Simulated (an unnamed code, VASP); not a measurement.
# ZnSe (Stilleite): VASP beside the unnamed code, part 2 of 2

Wanted: the spread between two codes on one cell, functional and k mesh. The cell is taken from a series of runs on this material, whose earlier steps may have relaxed, scaled, displaced or heated it; both programs get it as it stands.

VASP 6.6.1 and the unnamed code.

So far: The starting structure; the unnamed code: relaxation of cell and atoms, PBE; VASP: relaxation of cell and atoms, PBE; Differences; the unnamed code: zone-centre phonons, PBE.

## Step 6: VASP: zone-centre phonons, PBE

Level of this step: PBE; plane waves and PAW (Zn, Se) (VASP).

The same cell, functional and mesh now go to VASP, with its own data sets.

Contents of INCAR:

```
SYSTEM = ZnSe
PREC = Accurate
ENCUT = 500
EDIFF = 1E-08
NELM = 120
ISMEAR = 0
SIGMA = 0.01
LREAL = .FALSE.
ALGO = Normal
GGA = PE
NBANDS = 15
LORBIT = 11
LWAVE = .FALSE.
LCHARG = .FALSE.
ISIF = 2
IBRION = 8
LEPSILON = .TRUE.
LASPH = .TRUE.
GGA_COMPAT = .FALSE.
EFERMI = MIDGAP
KPAR = 2
```

Contents of POSCAR:

```
ZnSe
1.0
    0.0000000000      2.7673962236      2.7673962236
    2.7673962236      0.0000000000      2.7673962236
    2.7673962236      2.7673962236      0.0000000000
Zn Se
1 1
Direct
    0.0000000000      0.0000000000      0.0000000000
    0.7500000000      0.7500000000      0.7500000000
```

Contents of KPOINTS:

```
Automatic mesh
0
Gamma
12 12 12
0 0 0
```

Potentials, in the order of the species: Zn and Se (PBE family, release 64).

Launch:

```
> mpirun -np 2 vasp_std
```

Numbers of over 12 decimals in the logs are rounded to 6 here.

Log:

```text
[... set-up lines as in an earlier step ...]
 entering main loop
       N       E                     dE             d eps       ncg     rms          rms(c)
DAV:   1     0.868452417513E+02    0.86845E+02   -0.88046E+03  2168   0.137E+03
DAV:   2    -0.805701582027E+00   -0.87651E+02   -0.82758E+02  2349   0.259E+02
DAV:   3    -0.617026536005E+01   -0.53646E+01   -0.53432E+01  2643   0.635E+01
DAV:   4    -0.621373046569E+01   -0.43465E-01   -0.43458E-01  2559   0.614E+00
[...]
DAV:  13    -0.592411021847E+01   -0.27829E-06   -0.44587E-07  2433   0.497E-03    0.141E-03
DAV:  14    -0.592411018155E+01    0.36916E-07   -0.25509E-08  2630   0.211E-03    0.667E-04
DAV:  15    -0.592411018026E+01    0.12924E-08   -0.98875E-09  1946   0.764E-04
   1 F= -.59241102E+01 E0= -.59241102E+01  d E =0.000000E+00
 Linear response reoptimize wavefunctions to high precision
DAV:   1    -0.592411018506E+01   -0.47939E-08   -0.16019E-09  2134   0.262E-04
DAV:   2    -0.592411018506E+01   -0.27285E-11   -0.75248E-11  1227   0.614E-05
 Linear response G [H, r] |phi>, progress :
  Direction:   1
[...]
RMM:  10    -0.209167611658E+00   -0.30968E-08    0.45689E-09 15559   0.107E-05    0.320E-06
 first order change of Fermi-energy   0.23838E+00
 force on displaced ion       1 direction 1 :  -7.221   0.000   0.000
 Born effective charge ion    1 direction 1 :   1.944   0.000   0.000
 Linear response progress:
  Degree of freedom:   2/  2
       N       E                     dE             d eps       ncg     rms          rms(c)
RMM:   1    -0.819989861926E-01   -0.81999E-01    0.10978E-01 20007   0.179E+00
RMM:   2    -0.814623431583E-01    0.53664E-03   -0.31845E-03 13428   0.510E-01    0.125E-01
RMM:   3    -0.817719990184E-01   -0.30966E-03   -0.16593E-04 14725   0.101E-01    0.699E-02
RMM:   4    -0.822556764412E-01   -0.48368E-03   -0.49476E-05 14877   0.460E-02    0.840E-03
[...]
RMM:   9    -0.822677302167E-01    0.50524E-07   -0.13134E-08 14559   0.114E-04    0.100E-05
RMM:  10    -0.822676770674E-01    0.53149E-07    0.37164E-10 15450   0.203E-05    0.506E-06
RMM:  11    -0.822676862704E-01   -0.92030E-08   -0.13909E-09 14080   0.937E-06    0.224E-06
 first order change of Fermi-energy  -0.23817E+00
 force on displaced ion       2 direction 1 :  -7.212  -0.000  -0.000
 Born effective charge ion    2 direction 1 :  -1.948   0.000   0.000
 Born effective charges drift removed
 Linear response finished
```

Parts of OUTCAR (step 6):

```text
  Total        2.0898153      2.0898153      2.0898153      0.0000000      0.0000000      0.0000000
  in kB       78.9904273     78.9904273     78.9904273      0.0000000      0.0000000      0.0000000
  external PRESSURE =      78.9904273 kB  Pullay stress =       0.0000000 kB

 POSITION                                       TOTAL-FORCE (eV/Angst)
 -----------------------------------------------------------------------------------
      0.00000      0.00000      0.00000         0.000000      0.000000      0.000000
      4.15109      4.15109      4.15109        -0.000000     -0.000000     -0.000000
 -----------------------------------------------------------------------------------
    total drift:                               -0.000000     -0.000000     -0.000000

 MACROSCOPIC STATIC DIELECTRIC TENSOR (including local field effects in DFT)
 ------------------------------------------------------
           7.115851    -0.000000    -0.000000
           0.000000     7.115851     0.000000
          -0.000000     0.000000     7.115851
 ------------------------------------------------------

 MACROSCOPIC STATIC DIELECTRIC TENSOR IONIC CONTRIBUTION
 ------------------------------------------------------
           2.241378     0.000000     0.000000
           0.000000     2.241378     0.000000
           0.000000     0.000000     2.241378
 ------------------------------------------------------

[... 2 further parts left out ...]
```

Energies printed during the response cycles are not total energies of the cell. The dielectric response converges more slowly with the mesh than energies do, so tensor and charges may still move on a finer one.

## Step 7: Side by side

What differs besides the data sets and the points named for the pairs above, as far as they apply: VASP's response is taken on the typed mesh, the unnamed code refines its own for the field response alone; the data sets hold 28 valence electrons in the unnamed code (on its PAW soft_1 files) and 18 in VASP. Total energies have different zeros and are not compared.

The two programs side by side:

```csv
quantity,unnamed code,VASP,difference
ε∞ xx,7.10,7.12,-0.20 %
ε∞ yy,7.10,7.12,-0.20 %
ε∞ zz,7.10,7.12,-0.20 %
Born charge of Zn1 (mean of the diagonal) (e),1.94,1.95,-0.01
Born charge of Se2 (mean of the diagonal) (e),-1.94,-1.95,+0.01
optical mode 1 to 3 (cm⁻¹),232.4,234.2,-0.77 %
```

Modes are paired by rising frequency, not by their patterns, so a pair may set unlike modes beside each other; they are those without the splitting of longitudinal modes.

## Step 8: Results

```
difference in volume (relaxation of cell and atoms, PBE)                                                          : -0.34 %
r.m.s. difference of the optical zone-centre modes, each program's sorted by frequency (zone-centre phonons, PBE) : 1.8 cm⁻¹
difference in optical mode 1 to 3 (zone-centre phonons, PBE)                                                      : -0.8 %
```

**Reading.** The difference in volume is -0.34 % (relaxation of cell and atoms, PBE), within the 1.2 % picked in this series as the mark of a large difference, as far as the stopping tolerances let one tell. The data sets hold unlike numbers of valence electrons (28 in the unnamed code and 18 in VASP), so part of the differences may come from the potentials. Among the rows given in per cent, the largest difference of the zone-centre phonons, PBE pair is in optical mode 1 to 3, -0.8 %. How closely two codes agree says nothing of how well the functional describes the real material.

[Lines on the potential files, build, host, timing and source positions are cut from VASP's logs without a mark.]

[Logs are printed without paths, hosts, clocks, repeated set-up lines and the standing remarks that a program may print on its own settings, such as how far it seeks lower states.]

[Hosts, paths, dates, database ids (printed as entryN), source tags and the programs' standing remarks are cut or masked in the printed files.]

[VASP runs that did not converge can be left out without a line of their own.]
